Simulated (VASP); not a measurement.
# YB6 (Pm-3m) in VASP: notebook, part 2 of 2

VASP 6.6.1.

**3. Relaxation of the atoms, PBEsol (9.09 Å³/atom)**

This run uses another cell than the first one, of 9.09 Å³/atom.

INCAR reads:

```
PREC = Accurate
ENCUT = 520
EDIFF = 1E-6
ISMEAR = 0
SIGMA = 0.1
LREAL = False
LASPH = True
NELM = 60
ALGO = Normal
ISIF = 2
LWAVE = False
LCHARG = False
GGA = PS
IBRION = 2
NSW = 50
EDIFFG = -0.01
```

KPOINTS reads:

```
Automatic mesh
0
Gamma
  10 10 10
```

POSCAR reads:

```
YB6
1.0
    3.9922480219      0.0000000000      0.0000000000
    0.0000000000      3.9922480219      0.0000000000
    0.0000000000      0.0000000000      3.9922480219
Y B
1 6
Direct
    0.0000000000      0.0000000000      0.0000000000
    0.1984455455      0.5000000000      0.5000000000
    0.5000000000      0.1984455455      0.5000000000
    0.8015544545      0.5000000000      0.5000000000
    0.5000000000      0.8015544545      0.5000000000
    0.5000000000      0.5000000000      0.1984455455
    0.5000000000      0.5000000000      0.8015544545
```

Potentials or basis: VASP PAW PBE potentials, release 64 (Y_sv, B).

Run with:

```
cat potpaw_PBE.64/Y_sv/POTCAR potpaw_PBE.64/B/POTCAR > POTCAR
mpirun -np 1 vasp_std > vasp.out
```

OUTCAR:

```text
PREC = Accurate
   ENCUT = 520
   EDIFF = 1E-6
   ISMEAR = 0
   LREAL = False
   LASPH = True
   NELM = 60
   ISIF = 2
   GGA = PS
   IBRION = 2
   NSW = 50
   EDIFFG = -0.01

 ion  position               nearest neighbor table
   1  0.000  0.000  0.000-   2 2.93   3 2.93   4 2.93   5 2.93   6 2.93   7 2.93   2 2.93   3 2.93
                             4 2.93   5 2.93   2 2.93   4 2.93   6 2.93   7 2.93   2 2.93   4 2.93
   2  0.198  0.500  0.500-   4 1.58   3 1.70   5 1.70   6 1.70   7 1.70   1 2.93   1 2.93   1 2.93
                             1 2.93
   3  0.500  0.198  0.500-   5 1.58   4 1.70   2 1.70   6 1.70   7 1.70   1 2.93   1 2.93   1 2.93
                             1 2.93
   4  0.802  0.500  0.500-   2 1.58   3 1.70   5 1.70   6 1.70   7 1.70   1 2.93   1 2.93   1 2.93
                             1 2.93
   5  0.500  0.802  0.500-   3 1.58   2 1.70   4 1.70   6 1.70   7 1.70   1 2.93   1 2.93   1 2.93
                             1 2.93
   6  0.500  0.500  0.198-   7 1.58   3 1.70   4 1.70   5 1.70   2 1.70   1 2.93   1 2.93   1 2.93
                             1 2.93
   7  0.500  0.500  0.802-   6 1.58   3 1.70   4 1.70   5 1.70   2 1.70   1 2.93   1 2.93   1 2.93
                             1 2.93

  LATTYP: Found a simple cubic cell.
 ALAT       =     3.9922480219

  Lattice vectors:

 A1 = (   3.9922480219,   0.0000000000,   0.0000000000)
 A2 = (   0.0000000000,   3.9922480219,   0.0000000000)
 A3 = (   0.0000000000,   0.0000000000,   3.9922480219)

Analysis of symmetry for initial positions (statically):
=====================================================================
 Subroutine PRICEL returns:
 Original cell was already a primitive cell.

 Routine SETGRP: Setting up the symmetry group for a
 simple cubic supercell.

 Subroutine GETGRP returns: Found 48 space group operations
 (whereof 48 operations were pure point group operations)
 out of a pool of 48 trial point group operations.

The static configuration has the point symmetry O_h .

Analysis of symmetry for dynamics (positions and initial velocities):
[... 151 lines left out ...]
   LRPA    =     F    only Hartree local field effects (RPA)
 conjugate gradient relaxation of ions
 non-spin polarized calculation
 Gauss-broadening in eV      SIGMA  =   0.10
  energy-cutoff  :      520.00
  volume of cell :       63.63
 maximum number of plane-waves:      1743
 NGX is ok and might be reduce to    30
   NGX = 15   NGY = 15   NGZ = 15

--------------------------------------- Ionic step        1  -------------------------------------------

 number of electron      29.0000003 magnetization

 Free energy of the ion-electron system (eV)
  ---------------------------------------------------
  ext. energy  EPLUGINS =         0.00000000
  ---------------------------------------------------
  free energy    TOTEN  =       -51.70074801 eV

  energy without entropy =      -51.69596991  energy(sigma->0) =      -51.69835896

------------------------ aborting loop because EDIFF is reached ----------------------------------------

  FORCE on cell =-STRESS in cart. coord.  units (eV):
  Direction    XX          YY          ZZ          XY          YZ          ZX
  --------------------------------------------------------------------------------------
  -------------------------------------------------------------------------------------
  Total        5.0119181      5.0119181      5.0119181      0.0000000      0.0000000     -0.0000000
  in kB      126.2007688    126.2007688    126.2007688      0.0000000      0.0000000     -0.0000000
  external PRESSURE =     126.2007688 kB  Pullay stress =       0.0000000 kB
[... 69 lines left out ...]
--------------------------------------- Ionic step        3  -------------------------------------------

 number of electron      29.0000003 magnetization

 Free energy of the ion-electron system (eV)
  ---------------------------------------------------
  ext. energy  EPLUGINS =         0.00000000
  ---------------------------------------------------
  free energy    TOTEN  =       -51.70162302 eV

  energy without entropy =      -51.69684032  energy(sigma->0) =      -51.69923167

 E-fermi :   7.0049     XC(G=0): -11.6103

 val. band max:        6.9223399274   @ k =   0.1000   0.0000   0.0000
 cond. band min:       7.0079212627   @ k =   0.2000   0.2000   0.0000
 fundamental gap:      0.0855813353
 Fermi energy:         7.0049109409

 k-point     1 :       0.0000    0.0000    0.0000
  band No.  band energies     occupation
      1     -36.8114      2.00000
      2     -16.7898      2.00000
      3     -16.7898      2.00000
      4     -16.7898      2.00000
      5      -9.5344      2.00000
      6      -1.9698      2.00000
[... 481 lines left out ...]
      5      -9.1466      2.00000
      6      -3.8047      2.00000
[... 10 lines left out ...]
     17       8.8735      0.00000
     18       9.0783      0.00000

 [... further k-points ...]

------------------------ aborting loop because EDIFF is reached ----------------------------------------

  FORCE on cell =-STRESS in cart. coord.  units (eV):
  Direction    XX          YY          ZZ          XY          YZ          ZX
  --------------------------------------------------------------------------------------
  -------------------------------------------------------------------------------------
  Total        4.9641409      4.9641409      4.9641409     -0.0000000      0.0000000     -0.0000000
  in kB      124.9977349    124.9977349    124.9977349     -0.0000000      0.0000000     -0.0000000
  external PRESSURE =     124.9977349 kB  Pullay stress =       0.0000000 kB
[... 22 lines left out ...]
  FREE ENERGIE OF THE ION-ELECTRON SYSTEM (eV)
  ---------------------------------------------------
  free  energy   TOTEN  =       -51.7016230236 eV

  energy  without entropy=      -51.6968403244  energy(sigma->0) =      -51.69923167

 reached required accuracy - stopping structural energy minimisation
```

OSZICAR:

```text
N       E                     dE             d eps       ncg     rms          rms(c)
DAV:   1     0.105034443597E+03    0.10503E+03   -0.14603E+04  2016   0.152E+03
DAV:   2    -0.559165481797E+02   -0.16095E+03   -0.15773E+03  2716   0.297E+02
[... 22 lines left out ...]
DAV:   1    -0.517039586236E+02   -0.11873E-01   -0.37840E-01  2074   0.367E+00    0.294E-01
DAV:   2    -0.517021045451E+02    0.18541E-02   -0.11076E-02  2674   0.715E-01    0.136E-01
DAV:   3    -0.517016228673E+02    0.48168E-03   -0.28247E-03  2182   0.281E-01    0.232E-02
DAV:   4    -0.517016245215E+02   -0.16542E-05   -0.26110E-04  2550   0.991E-02    0.197E-02
DAV:   5    -0.517016235348E+02    0.98668E-06   -0.17676E-05  2456   0.253E-02    0.481E-03
DAV:   6    -0.517016230236E+02    0.51119E-06   -0.34674E-06  2104   0.124E-02
   3 F= -.51701623E+02 E0= -.51699232E+02  d E =-.875013E-03
```

CONTCAR:

```text
YB6
   1.00000000000000
     3.9922480219000001    0.0000000000000000    0.0000000000000000
     0.0000000000000000    3.9922480219000001    0.0000000000000000
     0.0000000000000000    0.0000000000000000    3.9922480219000001
  Y               B
     1     6
Direct
     0.0000000000000000    0.0000000000000000    0.0000000000000000
     0.1979883468887717    0.5000000000000000    0.5000000000000000
     0.5000000000000000    0.1979883468887717    0.5000000000000000
     0.8020116531112284    0.5000000000000000    0.5000000000000000
     0.5000000000000000    0.8020116531112284    0.5000000000000000
     0.5000000000000000    0.5000000000000000    0.1979883468887717
     0.5000000000000000    0.5000000000000000    0.8020116531112284

  0.00000000E+00  0.00000000E+00  0.00000000E+00
  0.00000000E+00  0.00000000E+00  0.00000000E+00
  0.00000000E+00  0.00000000E+00  0.00000000E+00
  0.00000000E+00  0.00000000E+00  0.00000000E+00
  0.00000000E+00  0.00000000E+00  0.00000000E+00
  0.00000000E+00  0.00000000E+00  0.00000000E+00
  0.00000000E+00  0.00000000E+00  0.00000000E+00
```

Run time: 2 min. Hardware: 1 thread of AMD EPYC (Zen 3), shared host; peak memory 0.2 GiB.

Results:

```yaml
Free_energy: -51.7016 eV
Energy_gained_by_relaxing: 0.1 meV/atom
Ionic_steps: 3
Pressure_after_relaxing: 12.5 GPa
Band_gap_on_the_k_mesh: zero (an odd number of electrons rules out a gap without spin polarisation)
```

Step by step:
```tsv
step	energy change (eV)	largest force (eV/Å)	pressure (GPa)
1	0.0000	0.1621	12.62
2	0.0087	0.5308	12.20
3	-0.0009	0.0004	12.50
```

Final structure:
```
Y B
1.0
     3.99225    0.00000    0.00000
     0.00000    3.99225    0.00000
     0.00000    0.00000    3.99225
Y B
1 6
Direct
  0.00000 0.00000 0.00000
  0.19799 0.50000 0.50000
  0.50000 0.19799 0.50000
  0.80201 0.50000 0.50000
  0.50000 0.80201 0.50000
  0.50000 0.50000 0.19799
  0.50000 0.50000 0.80201
```

Caveat: the PAW data sets were made with another functional, which shifts forces and pressure a little; an odd number of electrons without spin polarisation forces a metal; a magnetic or distorted state may lie lower.

**4. Relaxation of the atoms, PBEsol (8.80 Å³/atom)**

This run uses another cell than the first one, of 8.80 Å³/atom.

INCAR reads:

```
SYSTEM = YB6
PREC = Accurate
ENCUT = 520
EDIFF = 1E-6
ISMEAR = 0
SIGMA = 0.1
LREAL = .False.
LASPH = .True.
NELM = 80
ALGO = Normal
ISIF = 2
LWAVE = .False.
LCHARG = .False.
GGA = PS
IBRION = 2
NSW = 50
EDIFFG = -0.01
```

KPOINTS reads:

```
Automatic mesh
0
Gamma
  10 10 10
  0 0 0
```

POSCAR reads:

```
YB6
1.0
    3.9493172965      0.0000000000      0.0000000000
    0.0000000000      3.9493172965      0.0000000000
    0.0000000000      0.0000000000      3.9493172965
Y B
1 6
Direct
    0.0000000000      0.0000000000      0.0000000000
    0.1981006467      0.5000000000      0.5000000000
    0.5000000000      0.1981006467      0.5000000000
    0.8018993533      0.5000000000      0.5000000000
    0.5000000000      0.8018993533      0.5000000000
    0.5000000000      0.5000000000      0.1981006467
    0.5000000000      0.5000000000      0.8018993533
```

Potentials or basis: VASP PAW PBE potentials, release 64 (Y_sv, B).

Run with:

```
cat potpaw_PBE.64/Y_sv/POTCAR potpaw_PBE.64/B/POTCAR > POTCAR
mpirun -np 1 vasp_std > vasp.out
```

OUTCAR:

```text
SYSTEM = YB6
   PREC = Accurate
   ENCUT = 520
   EDIFF = 1E-6
   ISMEAR = 0
   LREAL = .False.
   LASPH = .True.
   NELM = 80
   ISIF = 2
   GGA = PS
   IBRION = 2
   NSW = 50
   EDIFFG = -0.01

 ion  position               nearest neighbor table
   1  0.000  0.000  0.000-   2 2.90   3 2.90   4 2.90   5 2.90   6 2.90   7 2.90   2 2.90   3 2.90
                             4 2.90   5 2.90   2 2.90   4 2.90   6 2.90   7 2.90   2 2.90   4 2.90
   2  0.198  0.500  0.500-   4 1.56   3 1.69   5 1.69   6 1.69   7 1.69   1 2.90   1 2.90   1 2.90
                             1 2.90
   3  0.500  0.198  0.500-   5 1.56   4 1.69   2 1.69   6 1.69   7 1.69   1 2.90   1 2.90   1 2.90
                             1 2.90
   4  0.802  0.500  0.500-   2 1.56   3 1.69   5 1.69   6 1.69   7 1.69   1 2.90   1 2.90   1 2.90
                             1 2.90
   5  0.500  0.802  0.500-   3 1.56   2 1.69   4 1.69   6 1.69   7 1.69   1 2.90   1 2.90   1 2.90
                             1 2.90
   6  0.500  0.500  0.198-   7 1.56   3 1.69   4 1.69   5 1.69   2 1.69   1 2.90   1 2.90   1 2.90
                             1 2.90
   7  0.500  0.500  0.802-   6 1.56   3 1.69   4 1.69   5 1.69   2 1.69   1 2.90   1 2.90   1 2.90
                             1 2.90

  LATTYP: Found a simple cubic cell.
 ALAT       =     3.9493172965

  Lattice vectors:

 A1 = (   3.9493172965,   0.0000000000,   0.0000000000)
 A2 = (   0.0000000000,   3.9493172965,   0.0000000000)
 A3 = (   0.0000000000,   0.0000000000,   3.9493172965)

Analysis of symmetry for initial positions (statically):
=====================================================================
 Subroutine PRICEL returns:
 Original cell was already a primitive cell.

 Routine SETGRP: Setting up the symmetry group for a
 simple cubic supercell.

 Subroutine GETGRP returns: Found 48 space group operations
 (whereof 48 operations were pure point group operations)
 out of a pool of 48 trial point group operations.

The static configuration has the point symmetry O_h .

Analysis of symmetry for dynamics (positions and initial velocities):
[... 150 lines left out ...]
   LEPSILON=     F    determine dielectric tensor
   LRPA    =     F    only Hartree local field effects (RPA)
 conjugate gradient relaxation of ions
 non-spin polarized calculation
 Gauss-broadening in eV      SIGMA  =   0.10
  energy-cutoff  :      520.00
  volume of cell :       61.60
 maximum number of plane-waves:      1683
 NGX is ok and might be reduce to    30
   NGX = 15   NGY = 15   NGZ = 15

--------------------------------------- Ionic step        1  -------------------------------------------

 number of electron      29.0000002 magnetization

 Free energy of the ion-electron system (eV)
  ---------------------------------------------------
  ext. energy  EPLUGINS =         0.00000000
  ---------------------------------------------------
  free energy    TOTEN  =       -51.49410248 eV

  energy without entropy =      -51.48953319  energy(sigma->0) =      -51.49181784

------------------------ aborting loop because EDIFF is reached ----------------------------------------

  FORCE on cell =-STRESS in cart. coord.  units (eV):
  Direction    XX          YY          ZZ          XY          YZ          ZX
  --------------------------------------------------------------------------------------
  -------------------------------------------------------------------------------------
  Total        7.7561304      7.7561304      7.7561304     -0.0000000      0.0000000     -0.0000000
  in kB      201.7388786    201.7388786    201.7388786     -0.0000000      0.0000000     -0.0000000
  external PRESSURE =     201.7388786 kB  Pullay stress =       0.0000000 kB
[... 69 lines left out ...]
--------------------------------------- Ionic step        3  -------------------------------------------

 number of electron      29.0000002 magnetization

 Free energy of the ion-electron system (eV)
  ---------------------------------------------------
  ext. energy  EPLUGINS =         0.00000000
  ---------------------------------------------------
  free energy    TOTEN  =       -51.49499985 eV

  energy without entropy =      -51.49043094  energy(sigma->0) =      -51.49271539

 E-fermi :   7.2542     XC(G=0): -11.7527

 val. band max:        7.1622278254   @ k =   0.1000   0.0000   0.0000
 cond. band min:       7.2598116812   @ k =   0.4000   0.3000   0.1000
 fundamental gap:      0.0975838558
 Fermi energy:         7.2542409070

 k-point     1 :       0.0000    0.0000    0.0000
  band No.  band energies     occupation
      1     -36.4569      2.00000
      2     -16.4491      2.00000
      3     -16.4491      2.00000
      4     -16.4491      2.00000
      5      -9.5097      2.00000
      6      -1.8952      2.00000
[... 481 lines left out ...]
      5      -9.1049      2.00000
      6      -3.7120      2.00000
[... 10 lines left out ...]
     17       9.2052      0.00000
     18       9.4217      0.00000

 [... further k-points ...]

------------------------ aborting loop because EDIFF is reached ----------------------------------------

  FORCE on cell =-STRESS in cart. coord.  units (eV):
  Direction    XX          YY          ZZ          XY          YZ          ZX
  --------------------------------------------------------------------------------------
  -------------------------------------------------------------------------------------
  Total        7.7099881      7.7099881      7.7099881     -0.0000000     -0.0000000      0.0000000
  in kB      200.5387061    200.5387061    200.5387061     -0.0000000     -0.0000000      0.0000000
  external PRESSURE =     200.5387061 kB  Pullay stress =       0.0000000 kB
[... 22 lines left out ...]
  FREE ENERGIE OF THE ION-ELECTRON SYSTEM (eV)
  ---------------------------------------------------
  free  energy   TOTEN  =       -51.4949998453 eV

  energy  without entropy=      -51.4904309400  energy(sigma->0) =      -51.49271539

 reached required accuracy - stopping structural energy minimisation
```

CONTCAR:

```text
YB6
   1.00000000000000
     3.9493172964999999    0.0000000000000000    0.0000000000000000
     0.0000000000000000    3.9493172964999999    0.0000000000000000
     0.0000000000000000    0.0000000000000000    3.9493172964999999
  Y               B
     1     6
Direct
     0.0000000000000000    0.0000000000000000    0.0000000000000000
     0.1976518489676431    0.5000000000000000    0.5000000000000000
     0.5000000000000000    0.1976518489676431    0.5000000000000000
     0.8023481510323570    0.5000000000000000    0.5000000000000000
     0.5000000000000000    0.8023481510323570    0.5000000000000000
     0.5000000000000000    0.5000000000000000    0.1976518489676431
     0.5000000000000000    0.5000000000000000    0.8023481510323570

  0.00000000E+00  0.00000000E+00  0.00000000E+00
  0.00000000E+00  0.00000000E+00  0.00000000E+00
  0.00000000E+00  0.00000000E+00  0.00000000E+00
  0.00000000E+00  0.00000000E+00  0.00000000E+00
  0.00000000E+00  0.00000000E+00  0.00000000E+00
  0.00000000E+00  0.00000000E+00  0.00000000E+00
  0.00000000E+00  0.00000000E+00  0.00000000E+00
```

It took 2.6 min on 1 thread of Intel Xeon 8481C, shared host; peak memory 0.22 GiB.

What came out:

- Free energy: -51.4950 eV
- Energy gained by relaxing: 0.1 meV/atom
- Ionic steps: 3
- Pressure after relaxing: 20.1 GPa
- Band gap on the k mesh: zero (an odd number of electrons rules out a gap without spin polarisation)

The path:
```tsv
step	energy change (eV)	largest force (eV/Å)	pressure (GPa)
1	0.0000	0.1706	20.17
2	0.0111	0.6216	19.73
3	-0.0009	0.0005	20.05
```

Final structure:
```cif
data_structure
_symmetry_space_group_name_H-M 'P 1'
_symmetry_Int_Tables_number 1
_cell_length_a 3.9493
_cell_length_b 3.9493
_cell_length_c 3.9493
_cell_angle_alpha 90.000
_cell_angle_beta 90.000
_cell_angle_gamma 90.000
_cell_volume 61.60
loop_
_atom_site_label
_atom_site_type_symbol
_atom_site_fract_x
_atom_site_fract_y
_atom_site_fract_z
_atom_site_occupancy
Y1 Y 0.00000 0.00000 0.00000 1
B1 B 0.19765 0.50000 0.50000 1
B2 B 0.50000 0.19765 0.50000 1
B3 B 0.80235 0.50000 0.50000 1
B4 B 0.50000 0.80235 0.50000 1
B5 B 0.50000 0.50000 0.19765 1
B6 B 0.50000 0.50000 0.80235 1
```

Caveat: the PAW data sets were made with another functional, which shifts forces and pressure a little; an odd number of electrons without spin polarisation forces a metal; a magnetic or distorted state may lie lower.

**5. The runs side by side**

| cell | gap on the mesh (eV) | pressure (GPa) |
| --- | --- | --- |
| atoms relaxed from a = 4.155 Å, 7 atoms, atomic positions A | none | -9.1 |
| atoms relaxed from a = 3.992 Å, 7 atoms, atomic positions B | none | 12.5 |
| atoms relaxed from a = 3.949 Å, 7 atoms, atomic positions C | none | 20.1 |

Alike in all rows: task relaxation of the atoms; level PBEsol; potentials or basis VASP PAW PBE potentials, release 64 (Y_sv, B); no spin polarisation; k mesh 10 × 10 × 10; cutoff (eV) 520; smearing gaussian 0.1 eV.

Caveats: the PAW data sets were made with another functional, which shifts forces and pressure a little; an odd number of electrons without spin polarisation forces a metal; a magnetic or distorted state may lie lower.

Absolute energies hang on the potentials; compare differences alone.

The gap in the log of VASP goes by the Fermi energy; the results here count the filled bands.